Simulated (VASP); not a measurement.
# CaFe2As2 (I4/mmm) in VASP: further runs, part 2 of 2

VASP 6.6.1.

## Step 4: Single point, PBEsol (17.32 Å³/atom)

This run uses another cell than the first one, of 17.32 Å³/atom.

Input file INCAR:

```
PREC = Accurate
ENCUT = 520
EDIFF = 1E-6
ISMEAR = 0
SIGMA = 0.1
LREAL = False
LASPH = True
NELM = 80
ALGO = Fast
ISIF = 2
LWAVE = False
LCHARG = False
GGA = PS
NBANDS = 26
```

Input file KPOINTS:

```
regular mesh
0
Gamma
  10 10 10
```

Input file POSCAR:

```
CaFe2As2
1.0
    0.0000000000      2.8129134404      5.4716709175
    2.8129134404      0.0000000000      5.4716709175
    2.8129134404      2.8129134404      0.0000000000
Ca Fe As
1 2 2
Direct
    0.5000000000      0.5000000000      0.5000000000
    0.2500000000      0.2500000000      0.2500000000
    0.7500000000      0.7500000000      0.7500000000
    0.8563055366      0.8563055366      0.1436944634
    0.1436944634      0.1436944634      0.8563055366
```

Potentials or basis: VASP PAW PBE potentials, release 64 (Ca_sv, Fe, As).

Run with:

```
> cat potpaw_PBE.64/Ca_sv/POTCAR potpaw_PBE.64/Fe/POTCAR potpaw_PBE.64/As/POTCAR > POTCAR
> mpirun -np 1 vasp_std > vasp.out
```

OUTCAR:

```text
PREC = Accurate
   ENCUT = 520
   EDIFF = 1E-6
   ISMEAR = 0
   LREAL = False
   LASPH = True
   NELM = 80
   ISIF = 2
   GGA = PS

 ion  position               nearest neighbor table
   1  0.500  0.500  0.500-
   2  0.250  0.250  0.250-   4 2.30   4 2.30   5 2.30   5 2.30   3 2.81   3 2.81   3 2.81   3 2.81

   3  0.750  0.750  0.750-   4 2.30   4 2.30   5 2.30   5 2.30   2 2.81   2 2.81   2 2.81   2 2.81

   4  0.856  0.856  0.144-   3 2.30   3 2.30   2 2.30   2 2.30
[... 897 lines left out ...]
 [... further k-points ...]
[... 5 lines left out ...]
  --------------------------------------------------------------------------------------
  -------------------------------------------------------------------------------------
  Total       -3.2081897     -3.2081897     -3.3019364      0.0000000     -0.0000000     -0.0000000
  in kB      -59.3619180    -59.3619180    -61.0965352      0.0000000     -0.0000000     -0.0000000
  external PRESSURE =     -59.9401238 kB  Pullay stress =       0.0000000 kB

 VOLUME and BASIS-vectors are now :
 -----------------------------------------------------------------------------
  energy-cutoff  :      520.00
  volume of cell :       86.59
      direct lattice vectors                 reciprocal lattice vectors
     0.000000000  2.812913440  5.471670918    -0.177751648  0.177751648  0.091379765
     2.812913440  0.000000000  5.471670918     0.177751648 -0.177751648  0.091379765
     2.812913440  2.812913440  0.000000000     0.177751648  0.177751648 -0.091379765

 POSITION                                       TOTAL-FORCE (eV/Angst)
 -----------------------------------------------------------------------------------
      2.81291      2.81291      5.47167         0.000000      0.000000      0.000000
      1.40646      1.40646      2.73584        -0.000000      0.000000      0.000000
      4.21937      4.21937      8.20751        -0.000000     -0.000000     -0.000000
      2.81291      2.81291      9.37084         0.000000      0.000000      0.051784
      2.81291      2.81291      1.57250         0.000000      0.000000     -0.051784
 -----------------------------------------------------------------------------------
    total drift:                               -0.000000      0.000000      0.000000

  FREE ENERGIE OF THE ION-ELECTRON SYSTEM (eV)
  ---------------------------------------------------
  free  energy   TOTEN  =       -33.0533003806 eV

  energy  without entropy=      -33.0397203652  energy(sigma->0) =      -33.04651037
```

OSZICAR:

```text
N       E                     dE             d eps       ncg     rms          rms(c)
DAV:   1     0.287257453062E+03    0.28726E+03   -0.15819E+04  5304   0.141E+03
DAV:   2    -0.140540812241E+02   -0.30131E+03   -0.29052E+03  5306   0.360E+02
DAV:   3    -0.349742704512E+02   -0.20920E+02   -0.20237E+02  8588   0.101E+02
[... 15 lines left out ...]
RMM:  19    -0.330532950794E+02   -0.63880E-05   -0.55541E-05  7450   0.252E-02    0.688E-03
RMM:  20    -0.330532982020E+02   -0.31226E-05   -0.30105E-05  7229   0.206E-02    0.837E-03
RMM:  21    -0.330532990772E+02   -0.87518E-06   -0.16762E-05  6963   0.164E-02    0.437E-03
RMM:  22    -0.330532997811E+02   -0.70390E-06   -0.10300E-05  5894   0.118E-02    0.110E-03
RMM:  23    -0.330533003806E+02   -0.59954E-06   -0.51777E-06  5622   0.963E-03
   1 F= -.33053300E+02 E0= -.33046510E+02  d E =-.135800E-01
```

stdout:

```text
POSCAR found type information on POSCAR CaFeAs
 POSCAR found :  3 types and       5 ions
 scaLAPACK will be used
 -----------------------------------------------------------------------------
|                                                                             |
|                                                                             |
|     You enforced a specific xc type in the INCAR file but a different       |
[... 18 lines left out ...]
WARNING in EDDRMM: call to ZHEGV failed, returncode =   8  4      7
WARNING in EDDRMM: call to ZHEGV failed, returncode =   8  4      9
WARNING in EDDRMM: call to ZHEGV failed, returncode =   8  4     16
WARNING in EDDRMM: call to ZHEGV failed, returncode =   8  4      9
WARNING in EDDRMM: call to ZHEGV failed, returncode =   8  4     11
WARNING in EDDRMM: call to ZHEGV failed, returncode =   6  3     12
WARNING in EDDRMM: call to ZHEGV failed, returncode =   8  4     23
```

Run time: 6.4 min. Hardware: 1 thread of Intel Xeon Platinum 8559C (Emerald Rapids), shared host; peak memory 0.42 GiB.

Results:

- Free energy: -33.0533 eV
- Pressure: -6.0 GPa
- Largest force: 0.052 eV/Å
- Band gap on the k mesh: zero (bands 18 and 19 overlap by 1.05 eV)

Forces in eV/Å, atoms in the order of the input:
```
Ca   0.000  0.000  0.000
Fe   0.000  0.000  0.000
Fe   0.000  0.000  0.000
As   0.000  0.000  0.052
As   0.000  0.000 -0.052
```

Levels at points of the mesh, in eV from the Fermi level:
```tsv
k point	band 16	band 17	band 18	band 19	band 20	band 21
(0.00, 0.00, 0.00)	-0.24	-0.14	-0.14	0.47	0.85	2.36
(0.50, 0.00, 0.00)	-1.17	-0.72	-0.52	1.00	1.21	1.46
(0.50, 0.50, 0.00)	-0.02	-0.02	0.22	0.47	0.83	1.71
(0.50, 0.00, 0.50)	-0.76	-0.66	-0.38	-0.37	-0.15	0.67
```

Caveat: the cell stands under tension; the PAW data sets were made with another functional, which shifts forces and pressure a little; the run has no spin polarisation. Spin polarisation is off, so any magnetic state and its effect on volume and gap are missing.

## Step 5: Relaxation of shape and atoms at fixed volume, PBEsol (13.85 Å³/atom)

Input file INCAR:

```
  ALGO = Fast
  EDIFF = 1E-6
  EDIFFG = -0.01
  ENCUT = 600
  GGA = PS
  IBRION = 2
  ISIF = 4
  ISMEAR = 0
  LASPH = True
  LCHARG = False
  LREAL = False
  LWAVE = False
  NELM = 60
  NSW = 50
  PREC = Accurate
  SIGMA = 0.1
```

Input file KPOINTS:

```
k-points
0
Gamma
  10 10 10
```

Input file POSCAR:

```
CaFe2As2
1.0
    0.0000000000      2.6843207901      4.8067757668
    2.6843207901      0.0000000000      4.8067757668
    2.6843207901      2.6843207901      0.0000000000
Ca Fe As
1 2 2
Direct
    0.5000000000      0.5000000000      0.5000000000
    0.2500000000      0.2500000000      0.2500000000
    0.7500000000      0.7500000000      0.7500000000
    0.8682271805      0.8682271805      0.1317728195
    0.1317728195      0.1317728195      0.8682271805
```

Potentials or basis: VASP PAW PBE potentials, release 64 (Ca_sv, Fe, As).

Run with:

```
> cat potpaw_PBE.64/Ca_sv/POTCAR potpaw_PBE.64/Fe/POTCAR potpaw_PBE.64/As/POTCAR > POTCAR
> mpirun -np 1 vasp_std > vasp.out
```

OUTCAR:

```text
EDIFF = 1E-6
   EDIFFG = -0.01
   ENCUT = 600
   GGA = PS
   IBRION = 2
   ISIF = 4
   ISMEAR = 0
   LASPH = True
   LREAL = False
   NELM = 60
   NSW = 50
   PREC = Accurate

 ion  position               nearest neighbor table
   1  0.500  0.500  0.500-   5 2.97   5 2.97   5 2.97   5 2.97   4 2.97   4 2.97   4 2.97   4 2.97
                             2 3.06   3 3.06   2 3.06   2 3.06   3 3.06   3 3.06   2 3.06   3 3.06
   2  0.250  0.250  0.250-   4 2.21   4 2.21   5 2.21   5 2.21   3 2.68   3 2.68   3 2.68   3 2.68
                             1 3.06   1 3.06   1 3.06   1 3.06
   3  0.750  0.750  0.750-   5 2.21   5 2.21   4 2.21   4 2.21   2 2.68   2 2.68   2 2.68   2 2.68
                             1 3.06   1 3.06   1 3.06   1 3.06
   4  0.868  0.868  0.132-   2 2.21   2 2.21   3 2.21   3 2.21   5 2.53   1 2.97   1 2.97   1 2.97
                             1 2.97
   5  0.132  0.132  0.868-   3 2.21   3 2.21   2 2.21   2 2.21   4 2.53   1 2.97   1 2.97   1 2.97
                             1 2.97

  LATTYP: Found a body centered tetragonal cell.
[... 275 lines left out ...]
  ---------------------------------------------------
  free energy    TOTEN  =       -32.71035417 eV

  energy without entropy =      -32.69908917  energy(sigma->0) =      -32.70472167

 E-fermi :   7.4397     XC(G=0): -12.1010

 val. band max:        7.4215668632   @ k =  -0.3000   0.2000   0.0000
 cond. band min:       7.4484273812   @ k =  -0.1000   0.5000   0.4000
 fundamental gap:      0.0268605179
 Fermi energy:         7.4397442698

 k-point     1 :       0.0000    0.0000    0.0000
  band No.  band energies     occupation
      1     -32.5506      2.00000
      2     -13.7704      2.00000
      3     -13.7704      2.00000
      4     -13.7146      2.00000
      5      -6.8914      2.00000
      6      -3.2899      2.00000
[... 589 lines left out ...]
     21      10.3340      0.00000
     22      10.5501      0.00000

 [... further k-points ...]
[... 5 lines left out ...]
  --------------------------------------------------------------------------------------
  -------------------------------------------------------------------------------------
  Total        8.4625972      8.4625972      8.4386270      0.0000000      0.0000000     -0.0000000
  in kB      195.7318791    195.7318791    195.1774705      0.0000000      0.0000000     -0.0000000
  external PRESSURE =     195.5470762 kB  Pullay stress =       0.0000000 kB
[... 20 lines left out ...]
  FREE ENERGIE OF THE ION-ELECTRON SYSTEM (eV)
  ---------------------------------------------------
  free  energy   TOTEN  =       -32.7103541683 eV

  energy  without entropy=      -32.6990891712  energy(sigma->0) =      -32.70472167

 reached required accuracy - stopping structural energy minimisation
```

OSZICAR:

```text
N       E                     dE             d eps       ncg     rms          rms(c)
DAV:   1     0.327944742300E+03    0.32794E+03   -0.17979E+04  4488   0.196E+03
DAV:   2    -0.712054262603E+01   -0.33507E+03   -0.32860E+03  4496   0.458E+02
DAV:   3    -0.345857535801E+02   -0.27465E+02   -0.26847E+02  7604   0.136E+02
DAV:   4    -0.358329636879E+02   -0.12472E+01   -0.12412E+01  6792   0.253E+01
[... 38 lines left out ...]
RMM:   2    -0.327105134555E+02   -0.14554E-03   -0.32262E-03  4668   0.622E-01    0.156E-01
RMM:   3    -0.327103524569E+02    0.16100E-03   -0.87914E-04  4589   0.385E-01    0.473E-02
RMM:   4    -0.327103513720E+02    0.10850E-05   -0.25482E-04  5001   0.960E-02    0.106E-02
RMM:   5    -0.327103538166E+02   -0.24446E-05   -0.41030E-05  5513   0.488E-02    0.820E-03
RMM:   6    -0.327103541683E+02   -0.35175E-06   -0.72319E-06  4294   0.205E-02
   3 F= -.32710354E+02 E0= -.32704722E+02  d E =-.650064E-02
```

CONTCAR:

```text
CaFe2As2
   1.00000000000000
     0.0000000000000000    2.6878459282416265    4.7941757610190017
     2.6878459282416265    0.0000000000000000    4.7941757610190017
     2.6878459282416265    2.6878459282416265    0.0000000000000000
  Ca              Fe              As
     1     2     2
Direct
     0.5000000000000000    0.5000000000000000    0.5000000000000000
     0.2500000000000000    0.2500000000000000    0.2500000000000000
     0.7500000000000000    0.7500000000000000    0.7500000000000000
     0.8697435478808100    0.8697435478808100    0.1302564521191900
     0.1302564521191900    0.1302564521191900    0.8697435478808100

  0.00000000E+00  0.00000000E+00  0.00000000E+00
  0.00000000E+00  0.00000000E+00  0.00000000E+00
  0.00000000E+00  0.00000000E+00  0.00000000E+00
  0.00000000E+00  0.00000000E+00  0.00000000E+00
  0.00000000E+00  0.00000000E+00  0.00000000E+00
```

It took 9.3 min on 1 thread of Intel Xeon Platinum 8559C (Emerald Rapids), shared host; peak memory 0.42 GiB.

What came out:

| Property | Result |
| --- | --- |
| Free energy | -32.7104 eV |
| Energy gained by relaxing | 1.3 meV/atom |
| Ionic steps | 3 |
| Pressure after relaxing | 19.6 GPa |
| Band gap on the k mesh | zero (bands 18 and 19 overlap by 1.28 eV) |

Step by step:
```
step  energy change (eV)  largest force (eV/Å)  pressure (GPa)  volume (Å³)
   1              0.0000                0.3945           20.36        69.27
   2             -0.0059                0.1264           19.30        69.27
   3             -0.0065                0.0016           19.55        69.27
```

Final structure:
```yaml
crystal:
  lattice:
    - [0.00000, 2.68785, 4.79418]
    - [2.68785, 0.00000, 4.79418]
    - [2.68785, 2.68785, 0.00000]
  atoms:
    - { symbol: Ca, position: [0.50000, 0.50000, 0.50000] }
    - { symbol: Fe, position: [0.25000, 0.25000, 0.25000] }
    - { symbol: Fe, position: [0.75000, 0.75000, 0.75000] }
    - { symbol: As, position: [0.86974, 0.86974, 0.13026] }
    - { symbol: As, position: [0.13026, 0.13026, 0.86974] }
```

Caveat: the PAW data sets were made with another functional, which shifts forces and pressure a little; the run has no spin polarisation. Spin polarisation is off, so any magnetic state and its effect on volume and gap are missing.

## Step 6: Relaxation of shape and atoms at fixed volume, PBEsol (14.33 Å³/atom)

This run uses another cell than the first one, of 14.33 Å³/atom.

Input file INCAR:

```
ALGO = Fast
EDIFF = 1E-7
EDIFFG = -0.01
ENCUT = 600
GGA = PS
IBRION = 2
ISIF = 4
ISMEAR = 0
LASPH = T
LCHARG = F
LREAL = F
LWAVE = F
NELM = 80
NSW = 50
PREC = Accurate
SIGMA = 0.1
```

KPOINTS is that of step 5.

Input file POSCAR:

```
CaFe2As2
1.0
    0.0000000000      2.7092170407      4.8797077891
    2.7092170407      0.0000000000      4.8797077891
    2.7092170407      2.7092170407      0.0000000000
Ca Fe As
1 2 2
Direct
    0.5000000000      0.5000000000      0.5000000000
    0.2500000000      0.2500000000      0.2500000000
    0.7500000000      0.7500000000      0.7500000000
    0.8666872006      0.8666872006      0.1333127994
    0.1333127994      0.1333127994      0.8666872006
```

Potentials or basis: VASP PAW PBE potentials, release 64 (Ca_sv, Fe, As).

Run with:

```
> cat potpaw_PBE.64/Ca_sv/POTCAR potpaw_PBE.64/Fe/POTCAR potpaw_PBE.64/As/POTCAR > POTCAR
> mpirun -np 1 vasp_std > vasp.out
```

OUTCAR:

```text
EDIFF = 1E-7
   EDIFFG = -0.01
   ENCUT = 600
   GGA = PS
   IBRION = 2
   ISIF = 4
   ISMEAR = 0
   LASPH = T
   LREAL = F
   NELM = 80
   NSW = 50
   PREC = Accurate

 ion  position               nearest neighbor table
   1  0.500  0.500  0.500-   5 3.01   5 3.01   5 3.01   5 3.01   4 3.01   4 3.01   4 3.01   4 3.01
                             2 3.10   3 3.10   3 3.10   2 3.10   2 3.10   2 3.10   3 3.10   3 3.10
   2  0.250  0.250  0.250-   4 2.23   4 2.23   5 2.23   5 2.23   3 2.71   3 2.71   3 2.71   3 2.71
                             1 3.10   1 3.10   1 3.10   1 3.10
   3  0.750  0.750  0.750-   4 2.23   4 2.23   5 2.23   5 2.23   2 2.71   2 2.71   2 2.71   2 2.71
                             1 3.10   1 3.10   1 3.10   1 3.10
   4  0.867  0.867  0.133-   3 2.23   3 2.23   2 2.23   2 2.23   5 2.60   1 3.01   1 3.01   1 3.01
                             1 3.01
   5  0.133  0.133  0.867-   3 2.23   3 2.23   2 2.23   2 2.23   4 2.60   1 3.01   1 3.01   1 3.01
                             1 3.01

  LATTYP: Found a body centered tetragonal cell.
 ALAT       =     3.8314114824
 C/A-ratio  =     2.5472115493
[... 391 lines left out ...]
  free energy    TOTEN  =       -32.95113435 eV

  energy without entropy =      -32.93992827  energy(sigma->0) =      -32.94553131

 E-fermi :   7.1169     XC(G=0): -11.9282

 val. band max:        7.1096085096   @ k =   0.4000   0.0000   0.2000
 cond. band min:       7.1195963792   @ k =  -0.1000   0.5000   0.4000
 fundamental gap:      0.0099878695
 Fermi energy:         7.1169397987

 k-point     1 :       0.0000    0.0000    0.0000
  band No.  band energies     occupation
      1     -33.0054      2.00000
      2     -14.2068      2.00000
      3     -14.2068      2.00000
      4     -14.1498      2.00000
      5      -6.9897      2.00000
      6      -3.5930      2.00000
[... 589 lines left out ...]
     21       9.8872      0.00000
     22      10.1540      0.00000

 [... further k-points ...]
[... 5 lines left out ...]
  --------------------------------------------------------------------------------------
  -------------------------------------------------------------------------------------
  Total        5.9160989      5.9160989      5.9245714      0.0000000     -0.0000000      0.0000000
  in kB      132.3227748    132.3227748    132.5122745      0.0000000     -0.0000000      0.0000000
  external PRESSURE =     132.3859414 kB  Pullay stress =       0.0000000 kB
[... 20 lines left out ...]
  FREE ENERGIE OF THE ION-ELECTRON SYSTEM (eV)
  ---------------------------------------------------
  free  energy   TOTEN  =       -32.9511343549 eV

  energy  without entropy=      -32.9399282744  energy(sigma->0) =      -32.94553131

 reached required accuracy - stopping structural energy minimisation
```

Wall time 17 min (1 thread of Intel Xeon Platinum 8559C (Emerald Rapids), shared host); peak memory 0.44 GiB.

Results:

| Property | Result |
| --- | --- |
| Free energy | -32.9511 eV |
| Energy gained by relaxing | 1.5 meV/atom |
| Ionic steps | 6 |
| Pressure after relaxing | 13.2 GPa |
| Largest force after relaxing | 0.008 eV/Å |
| Band gap on the k mesh | zero (bands 18 and 19 overlap by 1.23 eV) |

Forces on the atoms (eV/Å):
```
Ca   0.000  0.000  0.000
Fe   0.000  0.000  0.000
Fe   0.000  0.000  0.000
As   0.000  0.000 -0.008
As   0.000  0.000  0.008
```

The path:
```csv
step,energy change (eV),largest force (eV/Å),pressure (GPa),volume (Å³)
1,0.0000,0.3883,14.18,71.63
2,-0.0074,0.0546,13.16,71.63
3,-0.0075,0.0084,13.25,71.63
4,-0.0075,0.0166,13.24,71.63
5,-0.0075,0.0111,13.23,71.63
6,-0.0076,0.0081,13.24,71.63
```

Final structure:
```
CELL_PARAMETERS angstrom
0.00000 2.71510 4.85859
2.71510 0.00000 4.85859
2.71510 2.71510 0.00000
ATOMIC_POSITIONS crystal
Ca 0.50000 0.50000 0.50000
Fe 0.25000 0.25000 0.25000
Fe 0.75000 0.75000 0.75000
As 0.86839 0.86839 0.13161
As 0.13161 0.13161 0.86839
```

Caveat: the PAW data sets were made with another functional, which shifts forces and pressure a little; the run has no spin polarisation.

## Step 7: Summary

```csv
task,cell,cutoff (eV),gap on the mesh (eV),pressure (GPa),largest force (eV/Å)
single point,"a = 5.496, b = 5.496, c = 3.801 Å, angles 69.8, 69.8, 40.5°, 5 atoms, atomic positions A",520,none,19.6,0.02
single point,"a = 5.567, b = 5.567, c = 3.839 Å, angles 69.8, 69.8, 40.3°, 5 atoms, atomic positions B",520,none,13.3,0.03
single point,"a = 6.152, b = 6.152, c = 3.978 Å, angles 71.1, 71.1, 37.7°, 5 atoms, atomic positions C",520,none,-6.0,0.05
relaxation of shape and atoms at fixed volume,"relaxed from a = 5.506, b = 5.506, c = 3.796 Å, angles 69.8, 69.8, 40.3°, 5 atoms, atomic positions B",600,none,19.6,-
relaxation of shape and atoms at fixed volume,"relaxed from a = 5.581, b = 5.581, c = 3.831 Å, angles 69.9, 69.9, 40.1°, 5 atoms, atomic positions D",600,none,13.2,0.01
```

Alike in all rows: level PBEsol; potentials or basis VASP PAW PBE potentials, release 64 (Ca_sv, Fe, As); no spin polarisation; k mesh 10 × 10 × 10; smearing gaussian 0.1 eV.

Caveats: the PAW data sets were made with another functional, which shifts forces and pressure a little; the run has no spin polarisation; the cell stands under pressure (at least some runs); the cell stands under tension (at least some runs).

Total energies depend on the potentials used, so only differences within one code and one set of settings carry meaning.

The gap in the log of VASP goes by the Fermi energy; the results here count the filled bands.